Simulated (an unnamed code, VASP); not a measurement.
# TaS2 in two plane-wave programs, part 2 of 2

Aim: how closely do two programs agree when they are given the same cell, functional and k mesh? Of the first pair: The structure shown is the start of the unnamed-code relaxation below; VASP solves that cell, so the two are compared at the walk's first step.

VASP 6.6.1 and the unnamed code.

So far: The starting structure; the unnamed code: relaxation, PBE; VASP: single point, PBE, start cell, pair 1.

## (3) VASP: single point, PBE, start cell, pair 1 (continued)

Level of this step: PBE; plane waves and PAW (Ta_pv, S) (VASP).

Numbers of over 12 decimals in the logs are rounded to 6 here.

Parts of OUTCAR (step 3):

```text
ion  position               nearest neighbor table
   1  0.334  0.334  0.322-   3 2.41   2 2.41   3 2.41   2 2.41   3 2.43   2 2.43
   2  0.000  0.000  0.270-   1 2.41   1 2.41   1 2.43
   3  0.000  0.000  0.374-   1 2.41   1 2.41   1 2.43

  LATTYP: Found a base centered orthorhombic cell.
 ALAT       =     3.1957141031
 B/A-ratio  =     1.7451041062
 C/A-ratio  =     9.3933318286

 Subroutine GETGRP returns: Found  4 space group operations
 (whereof  2 operations were pure point group operations)

The static configuration has the point symmetry C_1h.
 The point group associated with its full space group is C_2v.

 Found     31 irreducible k-points:

   k-points           NKPTS =     31   k-points in BZ     NKDIM =     31   number of bands    NBANDS=     17

   dimension x,y,z NGX =    24 NGY =   24 NGZ =  196
   dimension x,y,z NGXF=    48 NGYF=   48 NGZF=  392

   ENCUT  =  400.0 eV  29.40 Ry    5.42 a.u.   5.24  5.24 48.95*2*pi/ulx,y,z

   NELECT =      23.0000    total number of electrons

 k-points in reciprocal lattice and weights: Automatic mesh
   0.00000000  0.00000000  0.00000000       0.010
   0.10000000  0.00000000  0.00000000       0.040
   0.20000000  0.00000000  0.00000000       0.040
   0.30000000  0.00000000  0.00000000       0.040
   0.40000000  0.00000000  0.00000000       0.040
   0.50000000  0.00000000  0.00000000       0.020
   0.10000000  0.10000000  0.00000000       0.020
   0.20000000  0.10000000  0.00000000       0.040
   0.30000000  0.10000000  0.00000000       0.040
[...]
-0.40000000  0.40000000  0.00000000       0.020
   0.50000000  0.50000000  0.00000000       0.010

 dipolmoment           0.000000      0.000000     -0.000000 electrons x Angstroem

 average (electrostatic) potential at core
       1 -46.0993       2 -94.6518       3 -94.6518

 E-fermi :  -3.5741

 k-point     1 :       0.0000    0.0000    0.0000
  band No.  band energies     occupation
    ...
      7      -5.9815      2.00000
      8      -5.8780      2.00000
      9      -5.3357      2.00000
     10      -4.6786      2.00000
     11      -4.6783      2.00000
     12      -2.6990      0.00000
     13       0.0137      0.00000
     14       0.1161      0.00000
     15       0.1233      0.00000
     16       0.1724      0.00000
    ...

 k-point     2 :       0.1000    0.0000    0.0000
  band No.  band energies     occupation
    ...
      7      -6.3711      2.00000
      8      -5.8030      2.00000
      9      -5.7836      2.00000
     10      -4.9434      2.00000
     11      -4.5758      2.00000
     12      -2.8006      0.00000
     13      -0.1906      0.00000
     14       0.0222      0.00000
     15       0.0254      0.00000
     16       0.3877      0.00000
    ...

 k-point     3 :       0.2000    0.0000    0.0000
  band No.  band energies     occupation
    ...
      7      -7.3071      2.00000
      8      -6.5790      2.00000
      9      -5.5040      2.00000
     10      -5.4203      2.00000
     11      -4.7387      2.00000
     12      -3.2787      0.00542
     13      -0.4605      0.00000
     14      -0.1244      0.00000
     15       0.2331      0.00000
     16       1.1061      0.00000
    ...

  Total        5.0882156      5.3459890      3.1808806     -0.2199298      0.0000000      0.0000000
  in kB       30.4762352     32.0201882     19.0521144     -1.3172856      0.0000000      0.0000000
  external PRESSURE =      27.1828459 kB  Pullay stress =       0.0000000 kB

  energy-cutoff  :      400.00
  volume of cell :      267.49
      direct lattice vectors                 reciprocal lattice vectors
     3.213794000  0.000000000  0.000000000     0.311158711 -0.182350267  0.000000000
     1.624926000  2.772740000  0.000000000     0.000000000  0.360654082  0.000000000
     0.000000000  0.000000000 30.018403000     0.000000000  0.000000000  0.033312898

 POSITION                                       TOTAL-FORCE (eV/Angst)
 -----------------------------------------------------------------------------------
      1.61613      0.92610      9.66419        -0.106466     -0.061008      0.000000
      0.00000      0.00000      8.10959         0.053233      0.030504     -1.031699
      0.00000      0.00000     11.21879         0.053233      0.030504      1.031699
 -----------------------------------------------------------------------------------
    total drift:                                0.000003     -0.000028     -0.000112

  FREE ENERGIE OF THE ION-ELECTRON SYSTEM (eV)
  ---------------------------------------------------
  free  energy   TOTEN  =       -23.0063610557 eV

  energy  without entropy=      -22.9854982387  energy(sigma->0) =      -22.99592965

 vacuum level on the upper side and lower side of the slab         2.254         2.254

 total charge
# of ion       s       p       d       tot
------------------------------------------
    1        0.315   6.254   2.409   8.978
    2        1.354   2.417   0.000   3.771
    3        1.354   2.417   0.000   3.771
--------------------------------------------------
tot          3.024  11.088   2.409  16.520

[... 3 further parts left out ...]
```

This run has no spin polarisation. Its electron count is odd, so without a moment it is a metal by construction.

## (4) Differences

Known differences besides the potentials themselves: the unnamed code cuts the interaction across the vacuum, VASP repeats the sheet with a dipole correction (LDIPOL); the data sets hold 25 valence electrons in the unnamed code (on its default PAW (the set named soft_2) files) and 23 in VASP; the cutoff is 420 eV in the unnamed code and 400 eV in VASP. Total energies have different zeros and are not compared.

Forces (eV/Å; atoms numbered as in POSCAR):

```
atom        unnamed x, y, z           VASP x, y, z
 Ta1  -0.106, -0.061, 0.000  -0.106, -0.061, 0.000
  S2   0.053, 0.030, -1.020   0.053, 0.031, -1.032
  S3    0.053, 0.030, 1.020    0.053, 0.031, 1.032
```

The forces differ by 5.7 meV/Å r.m.s., which is 1.2 % of the r.m.s. force of 0.489 eV/Å (both taken over all components). Where the cell holds vacuum, a pressure given here is an average over it and none of the material.

## (5) the unnamed code: relaxation, PBE

This run makes the geometry at which the two programs are then compared.

The structure compared here is the end of the unnamed-code relaxation.

This is the run of step 2 again, met here at its other cell.

## (6) VASP: single point, PBE, relaxed cell, pair 2

The same cell, functional, mesh and smearing now go to VASP, with its own data sets.

The input, INCAR:

```
SYSTEM = TaS2
PREC = Accurate
ENCUT = 400
EDIFF = 1E-06
NELM = 120
ISMEAR = -1
SIGMA = 0.05
LREAL = .FALSE.
ALGO = Normal
GGA = PE
NBANDS = 17
LASPH = .TRUE.
LORBIT = 11
LWAVE = .FALSE.
LCHARG = .FALSE.
ISIF = 2
LDIPOL = .TRUE.
IDIPOL = 3
DIPOL = 0.5 0.5 0.322
LVHAR = .TRUE.
GGA_COMPAT = .FALSE.
NELMDL = -8
```

The input, POSCAR:

```
TaS2
1.0
    3.3405138809     -0.0107120746      0.0000000000
    1.6797543972      2.8874855674      0.0000000000
    0.0000000000      0.0000000000     30.0184033178
Ta S
1 2
Direct
    0.3335545329      0.3335545329      0.3219423121
    0.0002227335      0.0002227335      0.2698545262
    0.0002227335      0.0002227335      0.3740300980
```

The input, KPOINTS:

```
Automatic mesh
0
Gamma
10 10 1
0 0 0
```

Potentials, in the order of the species: Ta_pv and S (PBE family, release 64).

Run with:

```console
$ mpirun -np 1 vasp_std
```

Log:

```text
[... set-up lines as in an earlier step ...]
 entering main loop
       N       E                     dE             d eps       ncg     rms          rms(c)
DAV:   1     0.123388673356E+03    0.12339E+03   -0.89401E+03  1318   0.781E+02
DAV:   2    -0.106964039623E+02   -0.13409E+03   -0.13129E+03  1392   0.184E+02
DAV:   3    -0.246417737074E+02   -0.13945E+02   -0.13882E+02  1544   0.605E+01
DAV:   4    -0.248485170801E+02   -0.20674E+00   -0.20631E+00  1513   0.883E+00
[...]
DAV:  24    -0.232235494685E+02   -0.35569E-05   -0.12126E-07  1008   0.114E-03    0.380E-04
DAV:  25    -0.232235506919E+02   -0.12233E-05   -0.21541E-08   807   0.499E-04    0.219E-04
DAV:  26    -0.232235515523E+02   -0.86048E-06   -0.17169E-08   863   0.347E-04
   1 F= -.23223552E+02 E0= -.23212384E+02  d E =-.223358E-01
```

From OUTCAR (step 6):

```text
  Total       -0.0020530      0.0001056     -0.0051350     -0.0018417      0.0000000      0.0000000
  in kB       -0.0113387      0.0005832     -0.0283609     -0.0101717      0.0000000      0.0000000
  external PRESSURE =      -0.0130388 kB  Pullay stress =       0.0000000 kB

 POSITION                                       TOTAL-FORCE (eV/Angst)
 -----------------------------------------------------------------------------------
      1.67453      0.95956      9.66419        -0.000261     -0.000150      0.000000
      0.00112      0.00064      8.10060         0.000130      0.000075     -0.006153
      0.00112      0.00064     11.22779         0.000130      0.000075      0.006153
 -----------------------------------------------------------------------------------
    total drift:                                0.000031      0.000018     -0.000082

  FREE ENERGIE OF THE ION-ELECTRON SYSTEM (eV)
  ---------------------------------------------------
  free  energy   TOTEN  =       -23.2235515523 eV

  energy  without entropy=      -23.2012157196  energy(sigma->0) =      -23.21238364

[... 1 part as in an earlier step ...]

[... 2 further parts left out ...]
[key lines of the parts left out:]
E-fermi :  -3.7841
```

## (7) Comparison

What differs besides the data sets and the points named for the pairs above, as far as they apply: the data sets hold 25 valence electrons in the unnamed code (on its default PAW (the set named soft_2) files) and 23 in VASP. Total energies have different zeros and are not compared.

The largest component of a force difference here is 6 meV/Å. Where the cell holds vacuum, a pressure given here is an average over it and none of the material.

## (8) Outcome

```
r.m.s. force difference (single point, PBE, start cell, pair 1)   : 1.2 % of the r.m.s. force
r.m.s. force difference (single point, PBE, relaxed cell, pair 2) : 3.1 meV/Å
```

The r.m.s. force difference is 1.2 % of the r.m.s. force (single point, PBE, start cell, pair 1), within the 3 % picked in this series as the mark of a large difference. The data sets hold unlike numbers of valence electrons (25 in the unnamed code and 23 in VASP), so part of the differences may come from the potentials. How closely two codes agree says nothing of how well the functional describes the real material.

[Lines on the potential files, build, host, timing and source positions are cut from VASP's logs without a mark.]

[Logs are printed without paths, hosts, clocks, repeated set-up lines and the standing remarks that a program may print on its own settings, such as how far it seeks lower states.]

[Hosts, paths, dates, database ids (printed as entryN), source tags and the programs' standing remarks are cut or masked in the printed files.]

[VASP runs that did not converge can be left out without a line of their own.]
